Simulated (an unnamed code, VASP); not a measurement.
## AlCo: VASP beside the unnamed code

Wanted: the spread between two codes on one cell, functional and k mesh. The cell is taken from a series of runs on this material, whose earlier steps may have relaxed, scaled, displaced or heated it; both programs get it as it stands.

Calculated with the unnamed code; plane waves, with VASP 6.6.1 beside it; PBEsol.

### 1. The structure

It takes space group Pm-3m (No. 221, cubic). Conventional cell: a = 2.878 Å, b = 2.878 Å, c = 2.878 Å, α = 90.00°, β = 90.00°, γ = 90.00°. Nearest to Al lie 8 Co at 2.49 Å. Nearest to Co lie 8 Al at 2.49 Å. Farther neighbours are not listed.

Coordinates:

```
Al Co
1.0
     2.87756    0.00000    0.00000
     0.00000    2.87756    0.00000
     0.00000    0.00000    2.87756
Al Co
1 1
Direct
  0.00000 0.00000 0.00000
  0.50000 0.50000 0.50000
```

### 2. VASP: single point, PBEsol

With cell and atoms fixed, the geometry can't cause a difference; cores, projectors, grids and the points listed under the comparison can.

Lines of VASP's logs that name or quote its potential files are left out.

INCAR

```
SYSTEM = AlCo
PREC = Accurate
ENCUT = 600
EDIFF = 1E-06
NELM = 120
ISMEAR = 1
SIGMA = 0.2
LREAL = .FALSE.
ALGO = Normal
GGA = PS
NBANDS = 12
LASPH = .TRUE.
LORBIT = 11
LWAVE = .FALSE.
LCHARG = .FALSE.
ISIF = 2
GGA_COMPAT = .FALSE.
```

POSCAR

```
AlCo
1.0
    2.8775604111      0.0000000000      0.0000000000
    0.0000000000      2.8775604111      0.0000000000
    0.0000000000      0.0000000000      2.8775604111
Al Co
1 1
Direct
    0.0000000000      0.0000000000      0.0000000000
    0.5000000000      0.5000000000      0.5000000000
```

KPOINTS

```
Automatic mesh
0
Gamma
16 16 16
0 0 0
```

PAW data sets: Al and Co (PBE family, release 64).

The run is started by

```
> mpirun -np 1 vasp_std
```

Numbers of over 12 decimals in the logs are rounded to 6 here.

The log of the run:

```text
[banner, memory and clock lines left out]
running    1 mpi-ranks, on    1 nodes
 distrk:  each k-point on    1 cores,    1 groups
 distr:  one band on    1 cores,    1 groups

 POSCAR found type information on POSCAR AlCo
 POSCAR found :  2 types and       2 ions
|                                                                             |
|               ----> ADVICE to this user running VASP <----                  |
|                                                                             |
|     You enforced a specific xc type in the INCAR file but a different       |
|     [... a line on the potential file left out ...]
|     I HOPE YOU KNOW WHAT YOU ARE DOING!                                     |
|                                                                             |

 LDA part: xc-table for (Slater+PW92), standard interpolation
 POSCAR, INCAR and KPOINTS ok, starting setup
 FFT: planning ... GRIDC
 FFT: planning ... GRID_SOFT
 FFT: planning ... GRID
 WAVECAR not read
 entering main loop
       N       E                     dE             d eps       ncg     rms          rms(c)
DAV:   1     0.382015593734E+02    0.38202E+02   -0.58330E+03  3984   0.118E+03
DAV:   2    -0.131415448027E+02   -0.51343E+02   -0.47651E+02  4044   0.188E+02
DAV:   3    -0.148944765254E+02   -0.17529E+01   -0.17340E+01  4872   0.414E+01
DAV:   4    -0.149232715810E+02   -0.28795E-01   -0.28783E-01  4464   0.465E+00
DAV:   5    -0.149242228831E+02   -0.95130E-03   -0.95127E-03  4912   0.932E-01    0.131E+01
DAV:   6    -0.183593934029E+02   -0.34352E+01   -0.73182E+01  4400   0.114E+02    0.194E+01
DAV:   7    -0.130786046137E+02    0.52808E+01   -0.33779E+01  4424   0.728E+01    0.189E+00
DAV:   8    -0.130515939734E+02    0.27011E-01   -0.22372E-01  4300   0.382E+00    0.120E+00
DAV:   9    -0.130377243030E+02    0.13870E-01   -0.21552E-02  5252   0.182E+00    0.339E-01
DAV:  10    -0.130371294525E+02    0.59485E-03   -0.53588E-04  4520   0.173E-01    0.133E-01
DAV:  11    -0.130371098316E+02    0.19621E-04   -0.22483E-05  5028   0.425E-02    0.151E-02
DAV:  12    -0.130371091516E+02    0.67994E-06   -0.19987E-06  3312   0.160E-02
   1 F= -.13037109E+02 E0= -.13037549E+02  d E =0.131854E-02
```

From OUTCAR (step 2):

```text
ion  position               nearest neighbor table
   1  0.000  0.000  0.000-   2 2.49   2 2.49   2 2.49   2 2.49   2 2.49   2 2.49   2 2.49   2 2.49

  LATTYP: Found a simple cubic cell.
 ALAT       =     2.8775604111

 Subroutine GETGRP returns: Found 48 space group operations
 (whereof 48 operations were pure point group operations)

The static configuration has the point symmetry O_h .

 Found    165 irreducible k-points:

   k-points           NKPTS =    165   k-points in BZ     NKDIM =    165   number of bands    NBANDS=     12

   dimension x,y,z NGX =    24 NGY =   24 NGZ =   24
   dimension x,y,z NGXF=    48 NGYF=   48 NGZF=   48

   ENCUT  =  600.0 eV  44.10 Ry    6.64 a.u.   5.75  5.75  5.75*2*pi/ulx,y,z

   NELECT =      12.0000    total number of electrons

 k-points in reciprocal lattice and weights: Automatic mesh
   0.00000000  0.00000000  0.00000000       0.000
   0.06250000  0.00000000  0.00000000       0.001
   0.12500000  0.00000000  0.00000000       0.001
   0.18750000  0.00000000  0.00000000       0.001
   0.25000000  0.00000000  0.00000000       0.001
   0.31250000  0.00000000  0.00000000       0.001
   0.37500000  0.00000000  0.00000000       0.001
   0.43750000  0.00000000  0.00000000       0.001
   0.50000000  0.00000000  0.00000000       0.001
[...]
0.50000000  0.50000000  0.43750000       0.001
   0.50000000  0.50000000  0.50000000       0.000

 average (electrostatic) potential at core
       1 -69.3997       2 -77.9572

 E-fermi :  10.0665

 k-point     1 :       0.0000    0.0000    0.0000
  band No.  band energies     occupation
    ...
      2       7.2098      2.00000
      3       7.2098      2.00000
      4       9.2803      2.00000
      5       9.2803      2.00000
      6       9.2803      2.00000
      7      15.8835      0.00000
      8      15.8835      0.00000
      9      15.8835      0.00000
     10      18.7005      0.00000
     11      18.7005      0.00000
    ...

 k-point     2 :       0.0625    0.0000    0.0000
  band No.  band energies     occupation
    ...
      2       7.2028      2.00000
      3       7.2296      2.00000
      4       9.2413      2.00000
      5       9.2413      2.00000
      6       9.2844      2.00000
      7      15.1586      0.00000
      8      15.9853      0.00000
      9      15.9853      0.00000
     10      18.6932      0.00000
     11      19.3672      0.00000
    ...

 k-point     3 :       0.1250    0.0000    0.0000
  band No.  band energies     occupation
    ...
      2       7.1657      2.00000
      3       7.2863      2.00000
      4       9.1340      2.00000
      5       9.1340      2.00000
      6       9.2959      2.00000
      7      13.8539     -0.00000
      8      16.2814      0.00000
      9      16.2814      0.00000
     10      18.6715      0.00000
     11      20.4709      0.00000
    ...

  Total       -1.4653674     -1.4653674     -1.4653674      0.0000000      0.0000000      0.0000000
  in kB      -98.5334654    -98.5334654    -98.5334654      0.0000000      0.0000000      0.0000000
  external PRESSURE =     -98.5334654 kB  Pullay stress =       0.0000000 kB

  energy-cutoff  :      600.00
  volume of cell :       23.83
      direct lattice vectors                 reciprocal lattice vectors
     2.877560411  0.000000000  0.000000000     0.347516596  0.000000000  0.000000000
     0.000000000  2.877560411  0.000000000     0.000000000  0.347516596  0.000000000
     0.000000000  0.000000000  2.877560411     0.000000000  0.000000000  0.347516596

 POSITION                                       TOTAL-FORCE (eV/Angst)
 -----------------------------------------------------------------------------------
      0.00000      0.00000      0.00000         0.000000      0.000000      0.000000
      1.43878      1.43878      1.43878         0.000000      0.000000      0.000000
 -----------------------------------------------------------------------------------
    total drift:                                0.000000      0.000000     -0.000000

  FREE ENERGIE OF THE ION-ELECTRON SYSTEM (eV)
  ---------------------------------------------------
  free  energy   TOTEN  =       -13.0371091516 eV

  energy  without entropy=      -13.0384276938  energy(sigma->0) =      -13.03754867

 total charge
# of ion       s       p       d       tot
------------------------------------------
    1        0.390   0.415   0.000   0.805
    2        0.425   0.485   7.492   8.402
--------------------------------------------------
tot          0.814   0.899   7.492   9.206

[... 3 further parts left out ...]
```

This run has no spin polarisation, so a moment on Co, if there is one, isn't seen.

### 3. The unnamed code: single point, PBEsol

The unnamed code runs on its PAW soft_1 files.

The same cell, functional, mesh and smearing now go to the unnamed code, which takes its cutoff from its data sets.

input.yaml

```yaml
crystal:
  lattice:
    - [2.8775604111, 0.0, 0.0]
    - [0.0, 2.8775604111, 0.0]
    - [0.0, 0.0, 2.8775604111]
  atoms:
    - { symbol: Al, position: [0.0, 0.0, 0.0] }
    - { symbol: Co, position: [0.5, 0.5, 0.5] }
kpoints:
  mp_grid: { grid: [16, 16, 16] }
hamiltonian:
  xc: pbesol
  pseudopotentials: { kind: paw, paw: { folder: soft_1 }, xc_functional: pbe }
scf:
  occupations: { method: methfessel_paxton, width: 0.2 }
output:
  forces: true
  stress: true
  eigenvalues: true
```

The run is started by

```
> dft run input.yaml --threads 4 --pin off --max-ram 10240MiB --backend cpu --events-out ev --progress --plain --runs-dir out
```

The log of the run:

```text
Engine: dft, x86_64-unknown-linux-gnu
Pseudopotentials: kind: paw
Pseudopotential: Al, paw, valence charge 3, recommended cutoff 420 eV (normal), soft_1/Al.paw
Pseudopotential: Co, paw, valence charge 17, recommended cutoff 420 eV (normal), soft_1/Co.paw
Functional definition: PBEsol
  exchange = pbesol_x
  correlation = pbesol_c
Crystal: 2 atoms, lattice volume = 23.827 Å³
Basis set: ecut = 420 eV, 461 PW (Γ), exchange–correlation on 40×40×40 points (8 copies of the dense FFT grid, shifted against one another)
Bands: 14, of which v1, the nominal top of the filled ones, is band 10 counted from 1 (9 counted from 0)
Symmetry: 48 space group operations
Space group: Pm-3m (ITA 221), of the structure as read, at distance tolerance 2.9e-5 Å
k-points: 165 of 4096
Non-local potential: Al, projectors of the file, l = 0: 2, l = 1: 2, l = 2: 1
Non-local potential: Co, projectors of the file, l = 0: 3, l = 1: 2, l = 2: 3, l = 3: 1
PAW form: soft (Blöchl's): semilocal exchange-correlation on the pseudo side does not see the compensation charge
PAW frozen core: Al, regenerated for the run's functional, and the local potential with it (the file was generated under x = pbe(κ = 0.804, μ = 0.219515), c = pbe(β = 0.066725))
PAW frozen core: Co, regenerated for the run's functional, and the local potential with it (the file was generated under x = pbe(κ = 0.804, μ = 0.219515), c = pbe(β = 0.066725))
PAW one-centre angular grid: Al, 110 points (default); XC on 64 Gauss nodes
PAW one-centre angular grid: Co, 590 points (default); XC on 64 Gauss nodes
Initial density: superposition of atomic densities (chi_scale 0.1, normalization cell, long waves kept (reshape's long-wave potential 0.00 eV rms))
Initial wavefunctions: pseudopotential atomic-orbital guess
Functional: x = pbesol(κ = 0.804, μ = 0.123457), c = pbesol(β = 0.046)
SCF iter   1: F=—  HF=-5618.982158 eV  |F-HF|=—  |Δ(HF+E_count)|=         —  Δρ=8.02e-2  dr2=1.33e0  ethr=3.10e-3  ⟨swp⟩=4.0  Hψ=10549  notcnv=0
preconditioner: auto → none  [metal: Δε(μ)=0.013 eV  Ē_g=8.298 eV  σ=0.200 eV  W_gap=0.05  n_scr=6 (ndim 8)  ℏωp=26.4 eV  f_vac=0.000  D(μ)=1.04/eV (n_scr^D=6)  sad-step TF]
SCF iter   2: F=—  HF=-5618.966155 eV  |F-HF|=—  |Δ(HF+E_count)|=   1.60e-2  S|Δr|=    0.00e0  Δρ=8.25e-2  dr2=1.44e0  ethr=3.10e-3  ⟨swp⟩=1.0  Hψ=3630  notcnv=0
SCF iter   3: F=—  HF=-5618.742672 eV  |F-HF|=—  |Δ(HF+E_count)|=   2.23e-1  S|Δr|=    0.00e0  Δρ=1.37e-2  dr2=3.95e-2  ethr=3.10e-3  ⟨swp⟩=2.6  Hψ=3694  notcnv=0
SCF iter   4: F=—  HF=-5618.733814 eV  |F-HF|=—  |Δ(HF+E_count)|=   8.86e-3  S|Δr|=    0.00e0  Δρ=9.04e-4  dr2=7.26e-5  ethr=1.97e-4  ⟨swp⟩=1.1  Hψ=3553  notcnv=0  defer=5
SCF iter   5: F=—  HF=-5618.733805 eV  |F-HF|=—  |Δ(HF+E_count)|=   9.29e-6  S|Δr|=    0.00e0  Δρ=4.29e-4  dr2=2.49e-5  ethr=3.63e-7  ⟨swp⟩=2.0  Hψ=3997  notcnv=0  defer=5
SCF iter   6: F=—  HF=-5618.733822 eV  |F-HF|=—  |Δ(HF+E_count)|=   1.72e-5  S|Δr|=    0.00e0  Δρ=9.12e-5  dr2=1.07e-6  ethr=1.25e-7  ⟨swp⟩=2.0  Hψ=2987  notcnv=0  defer=5
SCF iter   7: F=-5618.733822 eV  HF=-5618.733822 eV  |F-HF|=1.24e-8  |Δ(HF+E_count)|=   1.37e-7  S|Δr|=    0.00e0  Δρ=9.25e-6  dr2=9.97e-9  ethr=5.00e-10  ⟨swp⟩=5.3  Hψ=10404  notcnv=0
SCF 1 converged in 7 iterations: F = -5618.733822 eV  dr2 = 9.97e-9
  greatest PAW one-centre occupation: 1.001 electrons in one spin orbital (limit 2), on the Co atom at site 1 (counted from 0), in its partial waves of l = 1
SCF converged after 7 iterations
Stability not checked: this state was not tested for a lower state beside it, because cold or Methfessel-Paxton smearing, or corrected tetrahedra, fill the levels in a way that the test cannot read (fill_not_monotonic; see scf.lower_state_search)
Free energy (F): -5618.733822 eV
Harris-Foulkes:  -5618.733822 eV  (|F-HF|=1.24e-8)
Internal energy: -5618.735195 eV  (E = F + TS)
E sigma→0 (E₀):  -5618.734165 eV
Entropy (-TS):   0.001374 eV (0.687 meV/atom)
Fermi energy:    13.853433 eV
--- Per-component energies (eV) ---
  E_band       = -293.738391
  E_kinetic    = 320.888476
  E_local      = -3528.347107  (includes V_loc(G=0)·N_el)
  E_nonlocal   = 449.674701
  E_hartree    = 1590.028490
  E_xc         = -130.675593
  E_vxc        = -149.846783  (∫ρ·V_xc dr)
  E_paw        = -2000.323086  (= ΣΔE_a)
  E_vpaw       = -566.171905  (= ΣTr[D̂ρ^β])
  E_aug_tail   = -0.000031  (compensation charges beyond the density's cutoff)
  E_ewald      = -2320.188604
  E_core_change = 0.207559  (= ΣΔE_core)
  E_smearing   = 0.001374  (= −TS)
  E_closure    = 0.000000  (closes the sum)
  Σ components = -5618.733822   (vs F -5618.733822, Δ=0.00e0)
--- Forces (eV/Å), atoms counted from 1 ---
  atom   1  Al    -0.00000000     0.00000000     0.00000000
  atom   2  Co     0.00000000    -0.00000000     0.00000000
  max |Σ_I F_I| component: 6.47e-29 eV/Å
--- Stress (GPa, compression-positive) ---
       -9.950927       0.000000      -0.000000
        0.000000      -9.950927       0.000000
        0.000000       0.000000      -9.950927
  P = ⅓ Tr σ = -9.9509 GPa (-99.509 kbar)
--- Band table (eV; the first three rows and the last of 165) ---
  k-point 0: bands = [... 6 lower, 10.9798, 13.0687, 13.0687, 13.0687, 19.6417, 19.6417, 19.6417, 22.4530]
  k-point 1: bands = [... 6 lower, 10.9996, 13.0292, 13.0292, 13.0728, 18.9205, 19.7436, 19.7436, 22.4450]
  k-point 2: bands = [... 6 lower, 11.0568, 12.9209, 12.9209, 13.0845, 17.6210, 20.0398, 20.0398, 22.4213]
  k-point 164: bands = [... 6 lower, 10.0432, 13.6432, 13.6432, 16.1796, 16.1796, 16.1796, 17.7104, 19.0678]
```

Elapsed: 0.85 s, on 4 threads of AMD EPYC 7B13 (Zen 3), shared host; peak memory 0.43 GiB.

The run ends at a pressure of -9.95 GPa.

### 4. Comparison

Known differences besides the potentials themselves: the data sets hold 20 valence electrons in the unnamed code (on its PAW soft_1 files) and 12 in VASP; the cutoff is 420 eV in the unnamed code and 600 eV in VASP; the unnamed code makes its cores anew for this functional, VASP keeps those of its PBE data sets. Total energies have different zeros and are not compared.

The two programs side by side:

```tsv
quantity	unnamed code	VASP	difference
pressure (GPa)	-9.95	-9.85	-0.10
```

### 5. What came out

```
difference in pressure (single point, PBEsol) : -0.098 GPa
```

**Reading.** The difference in pressure is -0.098 GPa (single point, PBEsol), within the 1 GPa picked in this series as the mark of a large difference. The data sets hold unlike numbers of valence electrons (20 in the unnamed code and 12 in VASP), so part of the differences may come from the potentials. Such differences can come from data sets, numerical settings and the points named under the comparisons, not from the functional's error against experiment.

[Lines on the potential files, build, host, timing and source positions are cut from VASP's logs without a mark.]

[Logs are printed without paths, hosts, clocks, repeated set-up lines and the standing remarks that a program may print on its own settings, such as how far it seeks lower states.]

[Hosts, paths, dates, database ids (printed as entryN), source tags and the programs' standing remarks are cut or masked in the printed files.]

[VASP runs that did not converge can be left out without a line of their own.]
